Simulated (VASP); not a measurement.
# CeSiRh2 (Cmcm) in VASP: single point with PBEsol+U

Aim: the single point of CeSiRh2 with PBEsol+U.

Everything below comes from runs of VASP 6.6.1. Logs are shortened: lines on timing, memory, paths and dates and some standing lists are left out, and cuts for length are marked.

### 1 The cell of the first run

It takes space group Cmcm (No. 63, orthorhombic). Conventional cell: a = 4.041 Å, b = 17.730 Å, c = 4.067 Å, α = 90.00°, β = 90.00°, γ = 90.00°. Within 3.3 Å of Si (site symmetry m2m) lie 5 Rh at 2.36 to 2.39 Å and 4 Ce at 3.20 Å. Within 3.1 Å of Rh (site symmetry m2m) lie 4 Si at 2.37 to 2.39 Å and 4 Rh at 2.87 Å. Within 3.1 Å of Rh (site symmetry m2m) lie 1 Si at 2.36 Å and 2 Rh at 2.62 Å and 4 Ce at 3.01 Å. Ce (site symmetry m2m) has 10 Rh at 3.01 to 3.36 Å and 5 Si at 3.20 to 3.92 Å and 6 Ce at 4.04 to 4.07 Å within 4.1 Å.

### 2 Single point, PBEsol+U, collinear spin, ferromagnetic start

INCAR reads:

```
SYSTEM = CeSiRh2
PREC     = Accurate       ! precision mode
ENCUT    = 520            ! plane-wave cutoff, eV
EDIFF    = 1E-6           ! SCF threshold, eV
ISMEAR   = -1             ! smearing method
SIGMA    = 0.1            ! smearing width, eV
LREAL    = .FALSE.        ! projectors in reciprocal space
LASPH    = .TRUE.         ! aspherical terms in the spheres
NELM     = 150            ! most SCF steps
ALGO     = Normal         ! electronic algorithm
ISIF     = 2              ! what is computed and relaxed
LWAVE    = .FALSE.        ! write WAVECAR
LCHARG   = .FALSE.        ! write CHGCAR
ISPIN    = 2              ! spin polarisation
MAGMOM   = 0 0 0.45 0.45 0.45 0.45 0.45 0.45 ! initial moments
LORBIT   = 11             ! projections on sites
NUPDOWN  = 2.7            ! fixed moment
LMAXMIX  = 6              ! l up to which the mixer works
LDAU     = .TRUE.         ! DFT+U
LDAUTYPE = 2            
LDAUL    = -1 -1 3        ! shell
LDAUU    = 0 0 3.5        ! U, eV
LDAUJ    = 0 0 0        
LDAUPRINT= 1            
GGA      = PS             ! functional
NBANDS   = 60             ! bands
```

KPOINTS reads:

```
regular mesh
0
G
  4 4 4
  0 0 0
```

POSCAR reads:

```
CeSiRh2
1.0
    2.0206500000     -8.8650000000      0.0000000000
    2.0206500000      8.8650000000      0.0000000000
    0.0000000000      0.0000000000      4.0675000000
Si Rh Ce
2 4 2
Direct
    0.6797000000      0.3203000000      0.2500000000
    0.3203000000      0.6797000000      0.7500000000
    0.2498100000      0.7501900000      0.2500000000
    0.7501900000      0.2498100000      0.7500000000
    0.5466100000      0.4533900000      0.2500000000
    0.4533900000      0.5466100000      0.7500000000
    0.9010300000      0.0989700000      0.2500000000
    0.0989700000      0.9010300000      0.7500000000
```

Potentials or basis: VASP PAW PBE potentials, release 64 (Si, Rh_pv, Ce).

Launch:

```
$ cat potpaw_PBE.64/Si/POTCAR potpaw_PBE.64/Rh_pv/POTCAR potpaw_PBE.64/Ce/POTCAR > POTCAR
$ mpirun -np 1 vasp_std > vasp.out
```

OUTCAR:

```text
SYSTEM = CeSiRh2
   PREC = Accurate
   ENCUT = 520
   EDIFF = 1E-6
   ISMEAR = -1
   LREAL = .FALSE.
   LASPH = .TRUE.
   NELM = 150
   ISIF = 2
   ISPIN = 2
   LORBIT = 11
   NUPDOWN = 2.7
   GGA = PS

 ion  position               nearest neighbor table
   1  0.680  0.320  0.250-   5 2.36   3 2.37   3 2.37   4 2.39   4 2.39
   2  0.320  0.680  0.750-   6 2.36   4 2.37   4 2.37   3 2.39   3 2.39
   3  0.250  0.750  0.250-   1 2.37   1 2.37   2 2.39   2 2.39   4 2.87   4 2.87   4 2.87   4 2.87

   4  0.750  0.250  0.750-   2 2.37   2 2.37   1 2.39   1 2.39   3 2.87   3 2.87   3 2.87   3 2.87

   5  0.547  0.453  0.250-   1 2.36   6 2.62   6 2.62   8 3.01   8 3.01   8 3.01   8 3.01
   6  0.453  0.547  0.750-   2 2.36   5 2.62   5 2.62   7 3.01   7 3.01   7 3.01   7 3.01
   7  0.901  0.099  0.250-   6 3.01   6 3.01   6 3.01   6 3.01
   8  0.099  0.901  0.750-   5 3.01   5 3.01   5 3.01   5 3.01

  LATTYP: Found a base centered orthorhombic cell.
 ALAT       =     4.0413000000
 B/A-ratio  =     4.3872021379
 C/A-ratio  =     1.0064830624

  Lattice vectors:

 A1 = (   2.0206500000,  -8.8650000000,   0.0000000000)
 A2 = (   2.0206500000,   8.8650000000,   0.0000000000)
 A3 = (   0.0000000000,   0.0000000000,   4.0675000000)

Analysis of symmetry for initial positions (statically):
=====================================================================
 Subroutine PRICEL returns:
 Original cell was already a primitive cell.

 Routine SETGRP: Setting up the symmetry group for a
 base centered orthorhombic supercell.

 Subroutine GETGRP returns: Found  8 space group operations
 (whereof  4 operations were pure point group operations)
 out of a pool of  8 trial point group operations.

The static configuration has the point symmetry C_2h.
 The point group associated with its full space group is D_2h.

Analysis of symmetry for dynamics (positions and initial velocities):
=====================================================================
 Subroutine PRICEL returns:
 Original cell was already a primitive cell.

 Routine SETGRP: Setting up the symmetry group for a
 base centered orthorhombic supercell.

 Subroutine GETGRP returns: Found  8 space group operations
 (whereof  4 operations were pure point group operations)
 out of a pool of  8 trial point group operations.

The dynamic configuration has the point symmetry C_2h.
 The point group associated with its full space group is D_2h.

Analysis of structural, dynamic, and magnetic symmetry:
[... 220 lines left out ...]
 -0.0000  0.0138  0.0000 -0.0000  0.0000  0.0000  0.0000
  0.0006  0.0000  0.0088  0.0000  0.0000 -0.0000 -0.0000
 -0.0000 -0.0000  0.0000  0.0105  0.0000 -0.0036  0.0000
 -0.0000  0.0000  0.0000  0.0000  0.0198  0.0000  0.0027
  0.0000  0.0000 -0.0000 -0.0036  0.0000  0.0180  0.0000
 -0.0000  0.0000 -0.0000  0.0000  0.0027  0.0000  0.0114

 occupancies and eigenvectors

  o =  0.0083  v =  0.0000  0.0000  0.0000  0.0000  0.0000  0.0000  0.0000  0.6804  0.0000 -0.7329  0.0000  0.0000  0.0000 -0.0000      0.0000  0.0000  0.0000  0.0000  0.0000  0.0000  0.0000  0.0000  0.0000  0.0000  0.0000  0.0000  0.0000  0.0000
  o =  0.0091  v =  0.0000  0.0000  0.0000  0.0000  0.0000  0.0000  0.0000  0.0000  0.0000  0.0000  0.9282 -0.0000  0.3721 -0.0000      0.0000  0.0000  0.0000  0.0000  0.0000  0.0000  0.0000  0.0000  0.0000  0.0000  0.0000  0.0000  0.0000  0.0000
  o =  0.0094  v =  0.0000  0.0000  0.0000  0.0000  0.0000  0.0000  0.0000 -0.7329  0.0000 -0.6804  0.0000  0.0000  0.0000 -0.0000      0.0000  0.0000  0.0000  0.0000  0.0000  0.0000  0.0000  0.0000  0.0000  0.0000  0.0000  0.0000  0.0000  0.0000
  o =  0.0106  v =  0.0000  0.0000  0.0000  0.0000  0.0000  0.0000  0.0000  0.0000 -0.0000 -0.0000  0.0000 -0.2829  0.0000  0.9592      0.0000  0.0000  0.0000  0.0000  0.0000  0.0000  0.0000  0.0000  0.0000  0.0000  0.0000  0.0000  0.0000  0.0000
  o =  0.0138  v =  0.0000  0.0000  0.0000  0.0000  0.0000  0.0000  0.0000  0.0000 -1.0000 -0.0000  0.0000  0.0000  0.0000 -0.0000      0.0000  0.0000  0.0000  0.0000  0.0000  0.0000  0.0000  0.0000  0.0000  0.0000  0.0000  0.0000  0.0000  0.0000
  o =  0.0142  v =  0.0000 -0.0000 -0.0000  0.9818  0.0000  0.1901 -0.0000  0.0000  0.0000  0.0000  0.0000  0.0000  0.0000  0.0000      0.0000  0.0000  0.0000  0.0000  0.0000  0.0000  0.0000  0.0000  0.0000  0.0000  0.0000  0.0000  0.0000  0.0000
  o =  0.0166  v = -0.8775  0.0000 -0.4796 -0.0000  0.0000  0.0000 -0.0000  0.0000  0.0000  0.0000  0.0000  0.0000  0.0000  0.0000      0.0000  0.0000  0.0000  0.0000  0.0000  0.0000  0.0000  0.0000  0.0000  0.0000  0.0000  0.0000  0.0000  0.0000
  o =  0.0183  v =  0.0000 -0.0000  0.0000 -0.0000  0.7255 -0.0000 -0.6882  0.0000  0.0000  0.0000  0.0000  0.0000  0.0000  0.0000      0.0000  0.0000  0.0000  0.0000  0.0000  0.0000  0.0000  0.0000  0.0000  0.0000  0.0000  0.0000  0.0000  0.0000
  o =  0.0194  v =  0.0000  0.0000  0.0000  0.0000  0.0000  0.0000  0.0000  0.0000 -0.0000  0.0000  0.3721 -0.0000 -0.9282 -0.0000      0.0000  0.0000  0.0000  0.0000  0.0000  0.0000  0.0000  0.0000  0.0000  0.0000  0.0000  0.0000  0.0000  0.0000
  o =  0.0201  v =  0.0000  1.0000  0.0000  0.0000  0.0000  0.0000 -0.0000  0.0000  0.0000  0.0000  0.0000  0.0000  0.0000  0.0000      0.0000  0.0000  0.0000  0.0000  0.0000  0.0000  0.0000  0.0000  0.0000  0.0000  0.0000  0.0000  0.0000  0.0000
  o =  0.0206  v =  0.0000  0.0000  0.0000  0.0000  0.0000  0.0000  0.0000  0.0000 -0.0000 -0.0000 -0.0000 -0.9592 -0.0000 -0.2829      0.0000  0.0000  0.0000  0.0000  0.0000  0.0000  0.0000  0.0000  0.0000  0.0000  0.0000  0.0000  0.0000  0.0000
  o =  0.2253  v =  0.4796  0.0000 -0.8775 -0.0000  0.0000  0.0000 -0.0000  0.0000  0.0000  0.0000  0.0000  0.0000  0.0000  0.0000      0.0000  0.0000  0.0000  0.0000  0.0000  0.0000  0.0000  0.0000  0.0000  0.0000  0.0000  0.0000  0.0000  0.0000
  o =  0.2472  v =  0.0000  0.0000  0.0000 -0.0000 -0.6882  0.0000 -0.7255  0.0000  0.0000  0.0000  0.0000  0.0000  0.0000  0.0000      0.0000  0.0000  0.0000  0.0000  0.0000  0.0000  0.0000  0.0000  0.0000  0.0000  0.0000  0.0000  0.0000  0.0000
  o =  0.2597  v =  0.0000  0.0000  0.0000 -0.1901  0.0000  0.9818  0.0000  0.0000  0.0000  0.0000  0.0000  0.0000  0.0000  0.0000      0.0000  0.0000  0.0000  0.0000  0.0000  0.0000  0.0000  0.0000  0.0000  0.0000  0.0000  0.0000  0.0000  0.0000

 number of electron      92.0000015 magnetization       2.7000000

 Free energy of the ion-electron system (eV)
  ---------------------------------------------------
  ext. energy  EPLUGINS =         0.00000000
  ---------------------------------------------------
  free energy    TOTEN  =       -62.01093786 eV

  energy without entropy =      -61.68753635  energy(sigma->0) =      -61.84923710

 E-fermi :   9.2046     XC(G=0): -12.0783

 val. band max:        9.7194633079   @ k =   0.5000   0.5000   0.2500
 cond. band min:       9.2069442841   @ k =   0.0000   0.0000   0.5000
 fundamental gap:     -0.5125190238
 Fermi energy:         9.7229463578

 spin component 1

 k-point     1 :       0.0000    0.0000    0.0000
  band No.  band energies     occupation
      1     -37.2762      1.00000
      2     -37.2619      1.00000
      3     -37.0860      1.00000
      4     -37.0686      1.00000
      5     -37.0394      1.00000
      6     -36.9945      1.00000
[... 1270 lines left out ...]
     57      10.8234      0.00002
     58      10.8234      0.00002
 Fermi energy:         9.2045879065

 spin component 2

 k-point     1 :       0.0000    0.0000    0.0000
  band No.  band energies     occupation
      1     -37.2016      1.00000
      2     -37.1919      1.00000
      3     -37.0112      1.00000
      4     -36.9983      1.00000
      5     -36.9855      1.00000
      6     -36.9407      1.00000
[... 1270 lines left out ...]
     57      11.3623      0.00000
     58      11.3623      0.00000
 [bands above 58 left out]

------------------------ aborting loop because EDIFF is reached ----------------------------------------

  FORCE on cell =-STRESS in cart. coord.  units (eV):
  Direction    XX          YY          ZZ          XY          YZ          ZX
  --------------------------------------------------------------------------------------
  -------------------------------------------------------------------------------------
  Total       -3.4420288     -1.7509034     -3.4388172      0.0000000     -0.0000000      0.0000000
  in kB      -37.8440568    -19.2506494    -37.8087470      0.0000000     -0.0000000      0.0000000
  external PRESSURE =     -31.6344844 kB  Pullay stress =       0.0000000 kB

 VOLUME and BASIS-vectors are now :
 -----------------------------------------------------------------------------
  energy-cutoff  :      520.00
  volume of cell :      145.72
      direct lattice vectors                 reciprocal lattice vectors
     2.020650000 -8.865000000  0.000000000     0.247445129 -0.056401579  0.000000000
     2.020650000  8.865000000  0.000000000     0.247445129  0.056401579  0.000000000
     0.000000000  0.000000000  4.067500000     0.000000000  0.000000000  0.245851260

 POSITION                                       TOTAL-FORCE (eV/Angst)
 -----------------------------------------------------------------------------------
      2.02065     -3.18608      1.01687         0.000000      0.290521     -0.000000
      2.02065      3.18608      3.05063         0.000000     -0.290521     -0.000000
      2.02065      4.43587      1.01687         0.000000     -0.002270     -0.000000
      2.02065     -4.43587      3.05063         0.000000      0.002270     -0.000000
      2.02065     -0.82640      1.01687         0.000000     -0.155568      0.000000
      2.02065      0.82640      3.05063         0.000000      0.155568      0.000000
      2.02065     -7.11026      1.01687         0.000000     -0.094622     -0.000000
      2.02065      7.11026      3.05063         0.000000      0.094622     -0.000000
 -----------------------------------------------------------------------------------
    total drift:                                0.000000     -0.000000     -0.000000

  FREE ENERGIE OF THE ION-ELECTRON SYSTEM (eV)
  ---------------------------------------------------
  free  energy   TOTEN  =       -62.0109378606 eV

  energy  without entropy=      -61.6875363463  energy(sigma->0) =      -61.84923710

 total charge

# of ion       s       p       d       f       tot
--------------------------------------------------
    1        0.762   0.896   0.000   0.000   1.658
    2        0.762   0.896   0.000   0.000   1.658
    3        0.399   6.323   7.270   0.000  13.993
    4        0.399   6.323   7.270   0.000  13.993
    5        0.467   6.190   7.279   0.000  13.937
    6        0.467   6.190   7.279   0.000  13.937
    7        2.038   5.696   0.892   0.888   9.513
    8        2.038   5.696   0.892   0.888   9.513
--------------------------------------------------
tot          7.332  38.211  30.883   1.776  78.202

 magnetization (x)

# of ion       s       p       d       f       tot
--------------------------------------------------
    1        0.002   0.016   0.000   0.000   0.019
    2        0.002   0.016   0.000   0.000   0.019
    3        0.002   0.022   0.076   0.000   0.100
    4        0.002   0.022   0.076   0.000   0.100
    5        0.008   0.028   0.069   0.000   0.105
    6        0.008   0.028   0.069   0.000   0.105
    7        0.003   0.006   0.108   0.708   0.825
    8        0.003   0.006   0.108   0.708   0.825
--------------------------------------------------
tot          0.031   0.144   0.507   1.416   2.099
```

It took 24 min on 1 thread of Intel Xeon Platinum 8488C (Sapphire Rapids), shared host; peak memory 0.66 GiB.

What came out:

```
Free energy                                           : -62.0109 eV
Pressure                                              : -3.2 GPa
Largest force                                         : 0.291 eV/Å
Net moment                                            : 2.70 μB per cell
Site moments                                          : Si +0.02; Rh +0.10; Ce +0.82 μB
Valence electrons inside the program's atomic spheres : Si 1.66; Rh 13.99, 13.94 (each value once); Ce 9.51
```

Forces in eV/Å, atoms in the order of the input:
```
Si   0.000  0.291  0.000
Si   0.000 -0.291  0.000
Rh   0.000 -0.002  0.000
Rh   0.000  0.002  0.000
Rh   0.000 -0.156  0.000
Rh   0.000  0.156  0.000
Ce   0.000 -0.095  0.000
Ce   0.000  0.095  0.000
```

Eigenvalues of the final occupation matrices:
```
    site  spin  trace                         eigenvalues
site 7 f     1   0.80  0.01 0.02 0.02 0.02 0.23 0.25 0.26
site 7 f     2   0.09  0.01 0.01 0.01 0.01 0.01 0.02 0.02
site 8 f     1   0.80  0.01 0.02 0.02 0.02 0.23 0.25 0.26
site 8 f     2   0.09  0.01 0.01 0.01 0.01 0.01 0.02 0.02
```

Caveat: the k points lie up to 0.40 Å⁻¹ apart; the magnetic or orbital state may not be the lowest; the PAW data sets were made with another functional, which shifts forces and pressure a little; spin-orbit coupling is left out, which moves the levels of the heavy elements; the total moment is fixed, so each spin has its own Fermi level and the state may be an excited one.
